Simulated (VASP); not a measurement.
# TaWC2 (R-3m) in VASP: further runs, part 2 of 2

VASP 6.6.1.

## 5. Band structure, LDA

INCAR

```
SYSTEM = TaWC2
ALGO = Normal ; EDIFF = 1E-7
ENCUT = 520 ; GGA = CA
ISIF = 2 ; ISMEAR = -1
LASPH = .True. ; LCHARG = .False.
LMAXMIX = 4 ; LREAL = .False.
LWAVE = .False. ; NELM = 100
PREC = Accurate ; SIGMA = 0.05
```

KPOINTS

```
k-points
0
Gamma
  7 7 7
  0 0 0
```

POSCAR

```
TaWC2
1.0
    1.5718551461      0.9075109917      5.1016196719
   -1.5718551461      0.9075109917      5.1016196719
    0.0000000000     -1.8150219835      5.1016196719
W Ta C
1 1 2
Direct
    0.0000000000      0.0000000000      0.0000000000
    0.5000000000      0.5000000000      0.5000000000
    0.2509330000      0.2509330000      0.2509330000
    0.7490670000      0.7490670000      0.7490670000
```

KPOINTS_OPT

```
path GLB1,BZGX,QFP1Z,LP
10
line-mode
reciprocal
 0.0000000000  0.0000000000  0.0000000000  G
 0.5000000000  0.0000000000  0.0000000000  L

 0.5000000000  0.0000000000  0.0000000000  L
 0.5000000000  0.1877624847 -0.1877624847  B1

 0.8122375153  0.5000000000  0.1877624847  B
 0.5000000000  0.5000000000  0.5000000000  Z

 0.5000000000  0.5000000000  0.5000000000  Z
 0.0000000000  0.0000000000  0.0000000000  G

 0.0000000000  0.0000000000  0.0000000000  G
 0.3438812424  0.0000000000 -0.3438812424  X

 0.6561187576  0.3438812424  0.0000000000  Q
 0.5000000000  0.5000000000  0.0000000000  F

 0.5000000000  0.5000000000  0.0000000000  F
 0.6561187576  0.6561187576  0.1877624847  P1

 0.6561187576  0.6561187576  0.1877624847  P1
 0.5000000000  0.5000000000  0.5000000000  Z

 0.5000000000  0.0000000000  0.0000000000  L
 0.8122375153  0.3438812424  0.3438812424  P
```

Potentials or basis: VASP PAW LDA potentials, release 64 (W_sv, Ta_pv, C).

Command:

```bash
$ cat potpaw_LDA.64/W_sv/POTCAR potpaw_LDA.64/Ta_pv/POTCAR potpaw_LDA.64/C/POTCAR > POTCAR
$ mpirun -np 1 vasp_std > vasp.out
```

Run time: 2.9 min. Hardware: 1 thread of Intel Xeon 6975P-C (Granite Rapids), shared host; peak memory 0.23 GiB.

The run converged. Its results:

* Free energy: -48.0649 eV
* Pressure: -14.8 GPa
* Largest force: 0.057 eV/Å

Forces on the atoms (eV/Å):
```
W    0.000  0.000  0.000
Ta   0.000  0.000  0.000
C    0.000  0.000  0.057
C    0.000  0.000 -0.057
```

Stress tensor (GPa, compression positive):
```
-14.13   0.00   0.00
  0.00 -14.13   0.00
  0.00   0.00 -16.08
```

Levels at the corners of the path, in eV from the Fermi level:
| point | band 13 | band 14 | band 15 | band 16 | band 17 | band 18 | band 19 | band 20 |
| --- | --- | --- | --- | --- | --- | --- | --- | --- |
| Γ | -2.19 | -2.19 | -2.07 | -0.78 | -0.78 | -0.72 | -0.26 | -0.26 |
| L | -5.42 | -4.80 | -4.42 | -1.27 | -0.75 | 1.42 | 2.11 | 3.04 |
| L | -5.42 | -4.80 | -4.42 | -1.27 | -0.75 | 1.42 | 2.11 | 3.04 |
| B1 | -5.30 | -4.92 | -4.91 | -0.44 | -0.10 | 1.18 | 2.14 | 2.92 |
| B | -5.30 | -4.92 | -4.91 | -0.44 | -0.10 | 1.18 | 2.14 | 2.93 |
| Z | -4.97 | -4.34 | -4.34 | -0.97 | -0.97 | 0.15 | 0.15 | 0.26 |
| Z | -4.97 | -4.34 | -4.34 | -0.97 | -0.97 | 0.15 | 0.15 | 0.26 |
| Γ | -2.19 | -2.19 | -2.07 | -0.78 | -0.78 | -0.72 | -0.26 | -0.26 |
| Γ | -2.19 | -2.19 | -2.07 | -0.78 | -0.78 | -0.72 | -0.26 | -0.26 |
| X | -5.29 | -5.11 | -4.80 | -0.51 | 0.57 | 0.75 | 1.97 | 2.92 |
| Q | -5.29 | -5.11 | -4.80 | -0.51 | 0.57 | 0.75 | 1.97 | 2.92 |
| F | -5.13 | -5.01 | -2.13 | -2.07 | 1.18 | 1.59 | 1.76 | 2.50 |
| F | -5.13 | -5.01 | -2.13 | -2.07 | 1.18 | 1.59 | 1.76 | 2.50 |
| P1 | -5.41 | -5.10 | -2.51 | -2.15 | 1.18 | 1.34 | 2.04 | 2.28 |
| P1 | -5.41 | -5.10 | -2.51 | -2.15 | 1.18 | 1.34 | 2.04 | 2.28 |
| Z | -4.97 | -4.34 | -4.34 | -0.97 | -0.97 | 0.15 | 0.15 | 0.26 |
| L | -5.42 | -4.80 | -4.42 | -1.27 | -0.75 | 1.42 | 2.11 | 3.04 |
| P | -5.41 | -5.10 | -2.51 | -2.15 | 1.18 | 1.34 | 2.04 | 2.28 |

Caveat: the bands computed are all filled at some k points, so no gap is given; spin-orbit coupling is left out, which moves the levels of the heavy elements.

## 6. Band structure, LDA, spin-orbit coupling, no magnetisation

INCAR

```
SYSTEM = TaWC2
ALGO = Normal ; EDIFF = 1E-7
ENCUT = 520 ; GGA_COMPAT = .False.
ISIF = 2 ; ISMEAR = -1
LASPH = .True. ; LCHARG = .False.
LMAXMIX = 4 ; LNONCOLLINEAR = .True.
LORBIT = 11 ; LREAL = .False.
LSORBIT = .True. ; LWAVE = .False.
MAGMOM = 0 0 0 0 0 0 0 0 0 0 0 0 ; NELM = 100
PREC = Accurate ; SIGMA = 0.05
```

KPOINTS is that of step 5.

POSCAR is that of step 5.

KPOINTS_OPT is that of step 5.

Potentials or basis: VASP PAW LDA potentials, release 64 (W_sv, Ta_pv, C).

Command:

```bash
$ cat potpaw_LDA.64/W_sv/POTCAR potpaw_LDA.64/Ta_pv/POTCAR potpaw_LDA.64/C/POTCAR > POTCAR
$ mpirun -np 1 vasp_ncl > vasp.out
```

Wall time 17 min (1 thread of Intel Xeon 6975P-C (Granite Rapids), shared host); peak memory 0.49 GiB.

Results (log left out):

```yaml
Free_energy: -49.4930 eV
Pressure: -14.1 GPa
Largest_force: 0.043 eV/Å
Valence_electrons_inside_the_program's_atomic_spheres: W 12.06; Ta 8.98; C 2.42
```

Forces on the atoms (eV/Å):
```
W    0.000  0.000  0.000
Ta   0.000  0.000  0.000
C    0.000  0.000  0.043
C    0.000  0.000 -0.043
```

Stress tensor (GPa, compression positive):
```
-13.53   0.00   0.00
  0.00 -13.53   0.00
  0.00   0.00 -15.34
```

## 7. Band structure, LDA

POSCAR is that of step 6.

INCAR.step1

```
SYSTEM = TaWC2
  PREC = Accurate
  ENCUT = 520
  EDIFF = 1E-7
  ISMEAR = -1
  SIGMA = 0.05
  LREAL = .FALSE.
  LASPH = .FALSE.
  NELM = 100
  ALGO = Normal
  ISIF = 2
  LWAVE = .FALSE.
  LCHARG = .TRUE.
  LMAXMIX = 4
  GGA = CA
```

KPOINTS.step1

```
regular mesh
0
G
  7 7 7
  0 0 0
```

INCAR.step2

```
SYSTEM = TaWC2
  PREC = Accurate
  ENCUT = 520
  EDIFF = 1E-7
  ISMEAR = 0
  SIGMA = 0.05
  LREAL = .FALSE.
  LASPH = .FALSE.
  NELM = 100
  ALGO = Normal
  ISIF = 2
  LWAVE = .FALSE.
  LCHARG = .FALSE.
  LMAXMIX = 4
  GGA = CA
  ICHARG = 11
```

KPOINTS.step2

```
path GLB1,BZGX,QFP1Z,LP
20
line-mode
reciprocal
 0.0000000000  0.0000000000  0.0000000000  G
 0.5000000000  0.0000000000  0.0000000000  L

 0.5000000000  0.0000000000  0.0000000000  L
 0.5000000000  0.1877624847 -0.1877624847  B1

 0.8122375153  0.5000000000  0.1877624847  B
 0.5000000000  0.5000000000  0.5000000000  Z

 0.5000000000  0.5000000000  0.5000000000  Z
 0.0000000000  0.0000000000  0.0000000000  G

 0.0000000000  0.0000000000  0.0000000000  G
 0.3438812424  0.0000000000 -0.3438812424  X

 0.6561187576  0.3438812424  0.0000000000  Q
 0.5000000000  0.5000000000  0.0000000000  F

 0.5000000000  0.5000000000  0.0000000000  F
 0.6561187576  0.6561187576  0.1877624847  P1

 0.6561187576  0.6561187576  0.1877624847  P1
 0.5000000000  0.5000000000  0.5000000000  Z

 0.5000000000  0.0000000000  0.0000000000  L
 0.8122375153  0.3438812424  0.3438812424  P
```

Potentials or basis: VASP PAW LDA potentials, release 64 (W_sv, Ta_pv, C).

Command:

```bash
$ cat potpaw_LDA.64/W_sv/POTCAR potpaw_LDA.64/Ta_pv/POTCAR potpaw_LDA.64/C/POTCAR > POTCAR
$ cp INCAR.step1 INCAR
$ cp KPOINTS.step1 KPOINTS
$ mpirun -np 1 vasp_std > vasp.out
$ cp INCAR.step2 INCAR
$ cp KPOINTS.step2 KPOINTS
$ mpirun -np 1 vasp_std > vasp.out
```

OUTCAR:

```text
SYSTEM = TaWC2
   PREC = Accurate
   ENCUT = 520
   EDIFF = 1E-7
   ISMEAR = 0
   LREAL = .FALSE.
   LASPH = .FALSE.
   NELM = 100
   ISIF = 2
   GGA = CA
   ICHARG = 11

 ion  position               nearest neighbor table
   1  0.000  0.000  0.000-   4 2.21   4 2.21   3 2.21   3 2.21   4 2.21   3 2.21   2 3.13   2 3.13
                             2 3.13   2 3.13   2 3.13   2 3.13
   2  0.500  0.500  0.500-   3 2.23   3 2.23   4 2.23   4 2.23   3 2.23   4 2.23   1 3.13   1 3.13
                             1 3.13   1 3.13   1 3.13   1 3.13
   3  0.251  0.251  0.251-   1 2.21   1 2.21   1 2.21   2 2.23   2 2.23   2 2.23
   4  0.749  0.749  0.749-   1 2.21   1 2.21   1 2.21   2 2.23   2 2.23   2 2.23

  LATTYP: Found a trigonal (rhomboedric) cell.
 ALAT       =     5.4148710120
 COS(alpha) =     0.8314693846

  Lattice vectors:

 A1 = (   1.5718551461,   0.9075109917,   5.1016196719)
 A2 = (  -1.5718551461,   0.9075109917,   5.1016196719)
 A3 = (   0.0000000000,  -1.8150219835,   5.1016196719)

Analysis of symmetry for initial positions (statically):
=====================================================================
 Subroutine PRICEL returns:
 Original cell was already a primitive cell.

 Routine SETGRP: Setting up the symmetry group for a
 trigonal (rhombohedral) supercell.

 Subroutine GETGRP returns: Found 12 space group operations
 (whereof 12 operations were pure point group operations)
 out of a pool of 12 trial point group operations.

The static configuration has the point symmetry D_3d.

Analysis of symmetry for dynamics (positions and initial velocities):
=====================================================================
 Subroutine PRICEL returns:
 Original cell was already a primitive cell.

 Routine SETGRP: Setting up the symmetry group for a
 trigonal (rhombohedral) supercell.

 Subroutine GETGRP returns: Found 12 space group operations
 (whereof 12 operations were pure point group operations)
 out of a pool of 12 trial point group operations.

The dynamic configuration has the point symmetry D_3d.

 Subroutine INISYM returns: Found 12 space group operations
 (whereof 12 operations are pure point group operations),
 and found     1 'primitive' translations

----------------------------------------------------------------------------------------

                                     Primitive cell

  volume of cell :      43.6640

  direct lattice vectors                    reciprocal lattice vectors
     1.571855146  0.907510992  5.101619672     0.318095469  0.183652505  0.065338727
    -1.571855146  0.907510992  5.101619672    -0.318095469  0.183652505  0.065338727
     0.000000000 -1.815021984  5.101619672     0.000000000 -0.367305009  0.065338727

  length of vectors
     5.414871012  5.414871012  5.414871012     0.373071198  0.373071198  0.373071198

  position of ions in fractional coordinates (direct lattice)
     0.000000000  0.000000000  0.000000000
     0.500000000  0.500000000  0.500000000
     0.250933000  0.250933000  0.250933000
     0.749067000  0.749067000  0.749067000

[... 20 lines left out ...]
    0.500000  0.500000  0.000000  ...  0.656119  0.656119  0.187762
    0.656119  0.656119  0.187762  ...  0.500000  0.500000  0.500000
    0.500000  0.000000  0.000000  ...  0.812238  0.343881  0.343881

 Generated    20 points on each line segment, for a total of    180 k-points:

 Following reciprocal coordinates:
            Coordinates               Weight
  0.000000  0.000000  0.000000      0.005556
  0.026316  0.000000  0.000000      0.005556
  0.052632  0.000000  0.000000      0.005556
  0.078947  0.000000  0.000000      0.005556
  0.105263  0.000000  0.000000      0.005556
  0.131579  0.000000  0.000000      0.005556
[... 16 lines left out ...]
  0.500000  0.019764 -0.019764      0.005556
  0.500000  0.029647 -0.029647      0.005556
 [... further k-points ...]
   k-points           NKPTS =    180   k-points in BZ     NKDIM =    180   number of bands    NBANDS=     20
   number of dos      NEDOS =    301   number of ions     NIONS =      4
   total plane-waves  NPLWV =  64000
   dimension x,y,z NGX =    40 NGY =   40 NGZ =   40
   dimension x,y,z NGXF=    80 NGYF=   80 NGZF=   80
   ions per type =               1   1   2
   NGX,Y,Z   is equivalent  to a cutoff of  12.28, 12.28, 12.28 a.u.
   NGXF,Y,Z  is equivalent  to a cutoff of  24.56, 24.56, 24.56 a.u.
 SYSTEM =  TaWC2
   PREC   = accura    normal or accurate (medium, high low for compatibility)
   ISTART =      0    job   : 0-new  1-cont  2-samecut
   ICHARG =     11    charge: 1-file 2-atom 10-const
   ISPIN  =      1    spin polarized calculation?
   LNONCOLLINEAR =      F non collinear calculations
   LSORBIT =      F    spin-orbit coupling
   LASPH  =      F    aspherical Exc in radial PAW
   ENCUT  =  520.0 eV  38.22 Ry    6.18 a.u.  10.07 10.07 10.07*2*pi/ulx,y,z
   NELM   =    100;   NELMIN=  2; NELMDL=  0     # of ELM steps
   EDIFF  = 0.1E-06   stopping-criterion for ELM
   LREAL  =      F    real-space projection
   EDIFFG = 0.1E-05   stopping-criterion for IOM
   NSW    =      0    number of steps for IOM
   IBRION =     -1    ionic relax: 0-MD 1-quasi-New 2-CG
   NFREE  =      0    steps in history (QN), initial steepest desc. (CG)
   ISIF   =      2    stress and relaxation
   ISYM   =      2    0-nonsym 1-usesym 2-fastsym
   POTIM  = 0.5000    time-step for ionic-motion
   TEBEG  =    0.0;   TEEND  =   0.0 temperature during run
   PSTRESS=    0.0 pullay stress
   NELECT =      33.0000    total number of electrons
   NUPDOWN=      -1.0000    fix difference up-down
   EMIN   =  10.00;   EMAX   =-10.00  energy-range for DOS
   EFERMI =   0.00;   METHOD = LEGACY
   ISMEAR =     0;   SIGMA  =   0.05  broadening in eV -4-tet -1-fermi 0-gaus
   EFERMI_NEDOS =   21; number of points for ismear=-14 and -15
   IALGO  =     38    algorithm
   IMIX   =      4    mixing-type and parameters
     AMIX     =   0.40;   BMIX     =  1.00
     AMIX_MAG =   1.60;   BMIX_MAG =  1.00
  volume/ion in A,a.u.               =      10.92        73.66
  Fermi-wavevector in a.u.,A,eV,Ry     =   1.491208  2.817975 30.255294  2.223701
  Thomas-Fermi vector in A             =   2.603892
   LORBIT       =      0    0 simple, 1 ext, 2 COOP (PROOUT), +10 PAW based schemes
   GGA     = CA    functional components
   LHFCALC =     F    Hartree Fock is set to
   AEXX    =    0.0000 exact exchange contribution
   IVDW    =     0    specifies the selected vdW correction
   LEPSILON=     F    determine dielectric tensor
   LRPA    =     F    only Hartree local field effects (RPA)
 non-spin polarized calculation
 Gauss-broadening in eV      SIGMA  =   0.05
  energy-cutoff  :      520.00
  volume of cell :       43.66
 maximum number of plane-waves:      1194

 number of electron      33.0000000 magnetization

 Free energy of the ion-electron system (eV)
  ---------------------------------------------------
  ext. energy  EPLUGINS =         0.00000000
  ---------------------------------------------------
  free energy    TOTEN  =       -47.24333433 eV

  energy without entropy =      -47.24158603  energy(sigma->0) =      -47.24246018

 E-fermi :   9.9338     XC(G=0): -13.5746

 val. band max:        9.9162060936   @ k =   0.0543   0.0000  -0.0543
 cond. band min:       9.9370738350   @ k =   0.3684   0.0000   0.0000
 fundamental gap:      0.0208677414
 Fermi energy:         9.9338036836

 k-point     1 :       0.0000    0.0000    0.0000
  band No.  band energies     occupation
      1     -64.7060      2.00000
      2     -29.2384      2.00000
      3     -29.0330      2.00000
      4     -29.0330      2.00000
      5     -25.3472      2.00000
      6     -24.9687      2.00000
[... 541 lines left out ...]
     19      12.1788      0.00000
     20      13.1994      0.00000

 [... further k-points ...]

------------------------ aborting loop because EDIFF is reached ----------------------------------------

  FORCE on cell =-STRESS in cart. coord.  units (eV):
  Direction    XX          YY          ZZ          XY          YZ          ZX
  --------------------------------------------------------------------------------------
  -------------------------------------------------------------------------------------
  Total       -3.4262304     -3.4262304     -3.3763806      0.0000000      0.0000000      0.0000000
  in kB     -125.7197184   -125.7197184   -123.8905639      0.0000000      0.0000000      0.0000000
  external PRESSURE =    -125.1100002 kB  Pullay stress =       0.0000000 kB

 VOLUME and BASIS-vectors are now :
 -----------------------------------------------------------------------------
  energy-cutoff  :      520.00
  volume of cell :       43.66
      direct lattice vectors                 reciprocal lattice vectors
     1.571855146  0.907510992  5.101619672     0.318095469  0.183652505  0.065338727
    -1.571855146  0.907510992  5.101619672    -0.318095469  0.183652505  0.065338727
     0.000000000 -1.815021984  5.101619672     0.000000000 -0.367305009  0.065338727

 POSITION                                       TOTAL-FORCE (eV/Angst)
 -----------------------------------------------------------------------------------
      0.00000      0.00000      0.00000         0.000000      0.000000      0.000000
      0.00000     -0.00000      7.65243        -0.000000     -0.000000     -0.000000
      0.00000     -0.00000      3.84049        -0.000000     -0.000000      0.394393
      0.00000     -0.00000     11.46436        -0.000000      0.000000     -0.394393
 -----------------------------------------------------------------------------------
    total drift:                                0.000000      0.000000      0.000000

  FREE ENERGIE OF THE ION-ELECTRON SYSTEM (eV)
  ---------------------------------------------------
  free  energy   TOTEN  =       -47.2433343320 eV

  energy  without entropy=      -47.2415860297  energy(sigma->0) =      -47.24246018
```

It took 3.1 min on 1 thread of Intel Xeon 6975P-C (Granite Rapids), shared host; peak memory 0.32 GiB.

Levels at the corners of the path, in eV from the Fermi level:
```csv
point,band 14,band 15,band 16,band 17,band 18,band 19,band 20
Γ,-2.19,-2.07,-0.78,-0.78,-0.72,-0.26,-0.26
L,-4.80,-4.42,-1.27,-0.75,1.42,2.11,3.04
L,-4.80,-4.42,-1.27,-0.75,1.42,2.11,3.04
B1,-4.92,-4.91,-0.44,-0.10,1.18,2.14,2.91
B,-4.92,-4.91,-0.44,-0.10,1.18,2.14,2.91
Z,-4.34,-4.34,-0.97,-0.97,0.15,0.15,0.26
Z,-4.34,-4.34,-0.97,-0.97,0.15,0.15,0.26
Γ,-2.19,-2.07,-0.78,-0.78,-0.72,-0.26,-0.26
Γ,-2.19,-2.07,-0.78,-0.78,-0.72,-0.26,-0.26
X,-5.11,-4.80,-0.51,0.57,0.75,1.97,2.92
Q,-5.11,-4.80,-0.51,0.57,0.75,1.97,2.94
F,-5.01,-2.13,-2.07,1.18,1.59,1.76,2.50
F,-5.01,-2.13,-2.07,1.18,1.59,1.76,2.50
P1,-5.10,-2.51,-2.15,1.18,1.34,2.04,2.28
P1,-5.10,-2.51,-2.15,1.18,1.34,2.04,2.28
Z,-4.34,-4.34,-0.97,-0.97,0.15,0.15,0.26
L,-4.80,-4.42,-1.27,-0.75,1.42,2.11,3.04
P,-5.10,-2.51,-2.15,1.18,1.34,2.04,2.28
```

Caveat: the log is that of the step along the path at fixed density, whose energy, stress, charges and moments have no meaning; the bands computed are all filled at some k points, so no gap is given; spin-orbit coupling is left out, which moves the levels of the heavy elements.

## 8. Summary

```csv
level,potentials or basis,spin,cutoff (eV),other keys,pressure (GPa),largest force (eV/Å)
PBE,"VASP PAW PBE potentials, release 54 (W, Ta, C)",off,900,-,-2.9,0.04
LDA,"VASP PAW LDA potentials, release 64 (W_sv, Ta_pv, C)",off,520,-,-14.8,0.06
LDA,"VASP PAW LDA potentials, release 64 (W_sv, Ta_pv, C)","SOC, no magnetisation",520,-,-14.1,0.04
LDA,"VASP PAW LDA potentials, release 64 (W_sv, Ta_pv, C)",off,520,LASPH = no,-,-
```

Alike in all rows: task band structure; cell as given; k mesh 7 × 7 × 7; smearing fermi-dirac 0.05 eV.

Caveats: spin-orbit coupling is left out, which moves the levels of the heavy elements (some runs); the bands computed are all filled at some k points, so no gap is given (some runs).

Absolute energies hang on the potentials; compare differences alone.
